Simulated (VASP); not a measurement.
# TiMo (Fm-3m) in VASP: single point with PBE

Aim: the single point of TiMo with PBE.

All numbers are computed with VASP 6.6.1; they aren't measurements. Logs are shortened: lines on timing, memory, paths and dates and some standing lists are left out, and cuts for length are marked.

## Step 1: The cell of the first run

Symmetry: Fm-3m, No. 225, cubic system. The conventional cell has a = 5.186 Å, b = 5.186 Å, c = 5.186 Å, α = 90.00°, β = 90.00°, γ = 90.00°. Ti (site symmetry m-3m) has 6 Mo at 2.59 Å within 3.4 Å. Mo (site symmetry m-3m) has 6 Ti at 2.59 Å within 3.4 Å.

The cell was generated, and may not be a known phase.

## Step 2: Single point, PBE, collinear spin

The input, INCAR:

```
SYSTEM = TiMo
  ALGO = Normal
  EDIFF = 1E-6
  ENCUT = 500
  GGA = PE
  GGA_COMPAT = .False.
  ISIF = 2
  ISMEAR = 0
  ISPIN = 2
  LASPH = .True.
  LCHARG = .False.
  LMAXMIX = 4
  LORBIT = 11
  LREAL = .False.
  LWAVE = .False.
  MAGMOM = 1 1
  NBANDS = 24
  NELM = 200
  PREC = Accurate
  SIGMA = 0.1
```

The input, KPOINTS:

```
k-points
0
Gamma
  6 6 6
  0 0 0
```

The input, POSCAR:

```
TiMo
1.0
    0.0000000000      2.5929513962      2.5929513962
    2.5929513962      0.0000000000      2.5929513962
    2.5929513962      2.5929513962      0.0000000000
Ti Mo
1 1
Direct
    0.0000000000      0.0000000000      0.0000000000
    0.5000000000      0.5000000000      0.5000000000
```

Potentials or basis: VASP PAW PBE potentials, release 64 (Ti_sv, Mo_sv).

The run is started by

```sh
$ cat potpaw_PBE.64/Ti_sv/POTCAR potpaw_PBE.64/Mo_sv/POTCAR > POTCAR
$ mpirun -np 1 vasp_std > vasp.out
```

OUTCAR:

```text
SYSTEM = TiMo
   EDIFF = 1E-6
   ENCUT = 500
   GGA = PE
   ISIF = 2
   ISMEAR = 0
   ISPIN = 2
   LASPH = .True.
   LORBIT = 11
   LREAL = .False.
   NELM = 200
   PREC = Accurate

 ion  position               nearest neighbor table
   1  0.000  0.000  0.000-   2 2.59   2 2.59   2 2.59   2 2.59   2 2.59   2 2.59
   2  0.500  0.500  0.500-   1 2.59   1 2.59   1 2.59   1 2.59   1 2.59   1 2.59

  LATTYP: Found a face centered cubic cell.
 ALAT       =     5.1859027924

  Lattice vectors:

 A1 = (   0.0000000000,   2.5929513962,   2.5929513962)
 A2 = (   2.5929513962,   0.0000000000,   2.5929513962)
 A3 = (   2.5929513962,   2.5929513962,   0.0000000000)

Analysis of symmetry for initial positions (statically):
=====================================================================
 Subroutine PRICEL returns:
 Original cell was already a primitive cell.

 Routine SETGRP: Setting up the symmetry group for a
 face centered cubic supercell.

 Subroutine GETGRP returns: Found 48 space group operations
 (whereof 48 operations were pure point group operations)
 out of a pool of 48 trial point group operations.

The static configuration has the point symmetry O_h .

Analysis of symmetry for dynamics (positions and initial velocities):
=====================================================================
 Subroutine PRICEL returns:
 Original cell was already a primitive cell.

 Routine SETGRP: Setting up the symmetry group for a
 face centered cubic supercell.

 Subroutine GETGRP returns: Found 48 space group operations
 (whereof 48 operations were pure point group operations)
 out of a pool of 48 trial point group operations.

The dynamic configuration has the point symmetry O_h .

Analysis of structural, dynamic, and magnetic symmetry:
=====================================================================
 Subroutine PRICEL returns:
 Original cell was already a primitive cell.

 Routine SETGRP: Setting up the symmetry group for a
 face centered cubic supercell.

 Subroutine GETGRP returns: Found 48 space group operations
 (whereof 48 operations were pure point group operations)
 out of a pool of 48 trial point group operations.

The overall configuration has the point symmetry O_h .

 Subroutine INISYM returns: Found 48 space group operations
 (whereof 48 operations are pure point group operations),
 and found     1 'primitive' translations

----------------------------------------------------------------------------------------

                                     Primitive cell

  volume of cell :      34.8669

  direct lattice vectors                    reciprocal lattice vectors
     0.000000000  2.592951396  2.592951396    -0.192830456  0.192830456  0.192830456
     2.592951396  0.000000000  2.592951396     0.192830456 -0.192830456  0.192830456
     2.592951396  2.592951396  0.000000000     0.192830456  0.192830456 -0.192830456

  length of vectors
     3.666987031  3.666987031  3.666987031     0.333992147  0.333992147  0.333992147

  position of ions in fractional coordinates (direct lattice)
     0.000000000  0.000000000  0.000000000
     0.500000000  0.500000000  0.500000000

  ion indices of the primitive-cell ions
   primitive index   ion index
                 1           1
                 2           2

----------------------------------------------------------------------------------------

 KPOINTS: k-points

Automatic generation of k-mesh.
 Grid dimensions read from file:
 generate k-points for:    6    6    6

 Generating k-lattice:

  Cartesian coordinates                     Fractional coordinates (reciprocal lattice)
    -0.032138409  0.032138409  0.032138409     0.166666667  0.000000000  0.000000000
     0.032138409 -0.032138409  0.032138409     0.000000000  0.166666667  0.000000000
     0.032138409  0.032138409 -0.032138409     0.000000000  0.000000000  0.166666667

  Length of vectors
     0.055665358  0.055665358  0.055665358

  Shift w.r.t. Gamma in fractional coordinates (k-lattice)
     0.000000000  0.000000000  0.000000000

 Subroutine IBZKPT returns following result:
 ===========================================

 Found     16 irreducible k-points:

 Following reciprocal coordinates:
            Coordinates               Weight
  0.000000  0.000000  0.000000      1.000000
  0.166667  0.000000  0.000000      8.000000
  0.333333  0.000000  0.000000      8.000000
  0.500000  0.000000  0.000000      4.000000
  0.166667  0.166667  0.000000      6.000000
  0.333333  0.166667  0.000000     24.000000
[... 8 lines left out ...]
 -0.333333  0.333333  0.166667     24.000000
 -0.333333  0.500000  0.166667     12.000000
   k-points           NKPTS =     16   k-points in BZ     NKDIM =     16   number of bands    NBANDS=     24
   number of dos      NEDOS =    301   number of ions     NIONS =      2
   total plane-waves  NPLWV =  21952
   dimension x,y,z NGX =    28 NGY =   28 NGZ =   28
   dimension x,y,z NGXF=    56 NGYF=   56 NGZF=   56
   ions per type =               1   1
   NGX,Y,Z   is equivalent  to a cutoff of  12.69, 12.69, 12.69 a.u.
   NGXF,Y,Z  is equivalent  to a cutoff of  25.39, 25.39, 25.39 a.u.
 SYSTEM =  TiMo
   PREC   = accura    normal or accurate (medium, high low for compatibility)
   ISTART =      0    job   : 0-new  1-cont  2-samecut
   ICHARG =      2    charge: 1-file 2-atom 10-const
   ISPIN  =      2    spin polarized calculation?
   LNONCOLLINEAR =      F non collinear calculations
   LSORBIT =      F    spin-orbit coupling
   LASPH  =      T    aspherical Exc in radial PAW
   ENCUT  =  500.0 eV  36.75 Ry    6.06 a.u.   6.69  6.69  6.69*2*pi/ulx,y,z
   NELM   =    200;   NELMIN=  2; NELMDL= -5     # of ELM steps
   EDIFF  = 0.1E-05   stopping-criterion for ELM
   LREAL  =      F    real-space projection
   EDIFFG = 0.1E-04   stopping-criterion for IOM
   NSW    =      0    number of steps for IOM
   IBRION =     -1    ionic relax: 0-MD 1-quasi-New 2-CG
   NFREE  =      0    steps in history (QN), initial steepest desc. (CG)
   ISIF   =      2    stress and relaxation
   ISYM   =      2    0-nonsym 1-usesym 2-fastsym
   POTIM  = 0.5000    time-step for ionic-motion
   TEBEG  =    0.0;   TEEND  =   0.0 temperature during run
   PSTRESS=    0.0 pullay stress
   NELECT =      26.0000    total number of electrons
   NUPDOWN=      -1.0000    fix difference up-down
   EMIN   =  10.00;   EMAX   =-10.00  energy-range for DOS
   EFERMI =   0.00;   METHOD = LEGACY
   ISMEAR =     0;   SIGMA  =   0.10  broadening in eV -4-tet -1-fermi 0-gaus
   EFERMI_NEDOS =   21; number of points for ismear=-14 and -15
   IALGO  =     38    algorithm
   IMIX   =      4    mixing-type and parameters
     AMIX     =   0.40;   BMIX     =  1.00
     AMIX_MAG =   1.60;   BMIX_MAG =  1.00
  volume/ion in A,a.u.               =      17.43       117.65
  Fermi-wavevector in a.u.,A,eV,Ry     =   1.484550  2.805393 29.985737  2.203889
  Thomas-Fermi vector in A             =   2.598073
   LORBIT       =     11    0 simple, 1 ext, 2 COOP (PROOUT), +10 PAW based schemes
   GGA     = PE    functional components
   LHFCALC =     F    Hartree Fock is set to
   AEXX    =    0.0000 exact exchange contribution
   IVDW    =     0    specifies the selected vdW correction
   LEPSILON=     F    determine dielectric tensor
   LRPA    =     F    only Hartree local field effects (RPA)
 spin polarized calculation
 Gauss-broadening in eV      SIGMA  =   0.10
  energy-cutoff  :      500.00
  volume of cell :       34.87
 maximum number of plane-waves:       899
   NGX = 13   NGY = 13   NGZ = 13

 number of electron      26.0000004 magnetization      -0.0084479

 number of electron      26.0000004 magnetization       0.0002821

 Free energy of the ion-electron system (eV)
  ---------------------------------------------------
  ext. energy  EPLUGINS =         0.00000000
  ---------------------------------------------------
  free energy    TOTEN  =       -17.12766881 eV

  energy without entropy =      -17.11143846  energy(sigma->0) =      -17.11955364

 E-fermi :   9.3389     XC(G=0): -12.0119

 val. band max:        9.3046447807   @ k =   0.5000   0.3333   0.1667
 cond. band min:       9.3981953712   @ k =   0.5000   0.5000   0.0000
 fundamental gap:      0.0935505905
 Fermi energy:         9.3388839031

 spin component 1

 k-point     1 :       0.0000    0.0000    0.0000
  band No.  band energies     occupation
      1     -51.0667      1.00000
      2     -47.2208      1.00000
      3     -25.2692      1.00000
      4     -25.2692      1.00000
      5     -25.2692      1.00000
      6     -23.3880      1.00000
[... 16 lines left out ...]
     23      21.6847      0.00000
     24      25.6277      0.00000

 k-point     2 :       0.1667    0.0000    0.0000
  band No.  band energies     occupation
      1     -51.0616      1.00000
      2     -47.2247      1.00000
      3     -25.2657      1.00000
      4     -25.2506      1.00000
      5     -25.2506      1.00000
      6     -23.4330      1.00000
[... 16 lines left out ...]
     23      22.5769      0.00000
     24      24.5275      0.00000

 k-point     3 :       0.3333    0.0000    0.0000
  band No.  band energies     occupation
      1     -51.0514      1.00000
      2     -47.2323      1.00000
      3     -25.2585      1.00000
      4     -25.2114      1.00000
      5     -25.2114      1.00000
      6     -23.5225      1.00000
[... 16 lines left out ...]
     23      23.1224      0.00000
     24      23.9872      0.00000
[... 298 lines left out ...]
 k-point    15 :      -0.3333    0.3333    0.1667
  band No.  band energies     occupation
      1     -51.0437      1.00000
      2     -47.2335      1.00000
      3     -25.3937      1.00000
      4     -25.3835      1.00000
      5     -25.2071      1.00000
      6     -23.5381      1.00000
[... 16 lines left out ...]
     23      23.9646      0.00000
     24      24.7037      0.00000

 k-point    16 :      -0.3333    0.5000    0.1667
  band No.  band energies     occupation
      1     -51.0432      1.00000
      2     -47.2319      1.00000
      3     -25.4742      1.00000
      4     -25.4066      1.00000
      5     -25.2520      1.00000
      6     -23.4834      1.00000
[... 16 lines left out ...]
     23      23.7806      0.00000
     24      25.3216      0.00000
 Fermi energy:         9.3388839031

 spin component 2

 k-point     1 :       0.0000    0.0000    0.0000
  band No.  band energies     occupation
      1     -51.0666      1.00000
      2     -47.2213      1.00000
      3     -25.2691      1.00000
      4     -25.2691      1.00000
      5     -25.2690      1.00000
      6     -23.3883      1.00000
[... 16 lines left out ...]
     23      21.6849      0.00000
     24      25.6279      0.00000

 k-point     2 :       0.1667    0.0000    0.0000
  band No.  band energies     occupation
      1     -51.0615      1.00000
      2     -47.2251      1.00000
      3     -25.2656      1.00000
      4     -25.2505      1.00000
      5     -25.2505      1.00000
      6     -23.4333      1.00000
[... 16 lines left out ...]
     23      22.5770      0.00000
     24      24.5274      0.00000

 k-point     3 :       0.3333    0.0000    0.0000
  band No.  band energies     occupation
      1     -51.0513      1.00000
      2     -47.2327      1.00000
      3     -25.2583      1.00000
      4     -25.2113      1.00000
      5     -25.2113      1.00000
      6     -23.5228      1.00000
[... 16 lines left out ...]
     23      23.1226      0.00000
     24      23.9870      0.00000
[... 298 lines left out ...]
 k-point    15 :      -0.3333    0.3333    0.1667
  band No.  band energies     occupation
      1     -51.0436      1.00000
      2     -47.2339      1.00000
      3     -25.3936      1.00000
      4     -25.3834      1.00000
      5     -25.2069      1.00000
      6     -23.5384      1.00000
[... 16 lines left out ...]
     23      23.9645      0.00000
     24      24.7036      0.00000

 k-point    16 :      -0.3333    0.5000    0.1667
  band No.  band energies     occupation
      1     -51.0431      1.00000
      2     -47.2323      1.00000
      3     -25.4741      1.00000
      4     -25.4065      1.00000
      5     -25.2519      1.00000
      6     -23.4837      1.00000
[... 16 lines left out ...]
     23      23.7804      0.00000
     24      25.3219      0.00000

------------------------ aborting loop because EDIFF is reached ----------------------------------------

  FORCE on cell =-STRESS in cart. coord.  units (eV):
  Direction    XX          YY          ZZ          XY          YZ          ZX
  --------------------------------------------------------------------------------------
  -------------------------------------------------------------------------------------
  Total        0.0365643      0.0365643      0.0365643      0.0000000      0.0000000     -0.0000000
  in kB        1.6801780      1.6801780      1.6801780      0.0000000      0.0000000     -0.0000000
  external PRESSURE =       1.6801780 kB  Pullay stress =       0.0000000 kB

 VOLUME and BASIS-vectors are now :
 -----------------------------------------------------------------------------
  energy-cutoff  :      500.00
  volume of cell :       34.87
      direct lattice vectors                 reciprocal lattice vectors
     0.000000000  2.592951396  2.592951396    -0.192830456  0.192830456  0.192830456
     2.592951396  0.000000000  2.592951396     0.192830456 -0.192830456  0.192830456
     2.592951396  2.592951396  0.000000000     0.192830456  0.192830456 -0.192830456

 POSITION                                       TOTAL-FORCE (eV/Angst)
 -----------------------------------------------------------------------------------
      0.00000      0.00000      0.00000         0.000000      0.000000      0.000000
      2.59295      2.59295      2.59295        -0.000000     -0.000000     -0.000000
 -----------------------------------------------------------------------------------
    total drift:                                0.000000      0.000000      0.000000

  FREE ENERGIE OF THE ION-ELECTRON SYSTEM (eV)
  ---------------------------------------------------
  free  energy   TOTEN  =       -17.1276688114 eV

  energy  without entropy=      -17.1114384635  energy(sigma->0) =      -17.11955364

 total charge

# of ion       s       p       d       tot
------------------------------------------
    1        2.270   6.134   2.031  10.436
    2        2.356   6.066   4.179  12.602
--------------------------------------------------
tot          4.627  12.201   6.210  23.037

 magnetization (x)

# of ion       s       p       d       tot
------------------------------------------
    1       -0.000   0.000  -0.000  -0.000
    2        0.000   0.000   0.000   0.000
--------------------------------------------------
tot          0.000   0.000   0.000   0.000
```

It took 30 s on 1 thread of Intel Xeon 8481C, shared host; peak memory 0.18 GiB.

Results:

```yaml
Free_energy: -17.1277 eV
Pressure: 0.2 GPa
Band_gap_on_the_k_mesh: zero (filled and empty bands overlap)
Net_moment: 0.00 μB per cell
Valence_electrons_inside_the_program's_atomic_spheres: Ti 10.44; Mo 12.60
```

The gap in the log of VASP goes by the Fermi energy; the results here count the filled bands.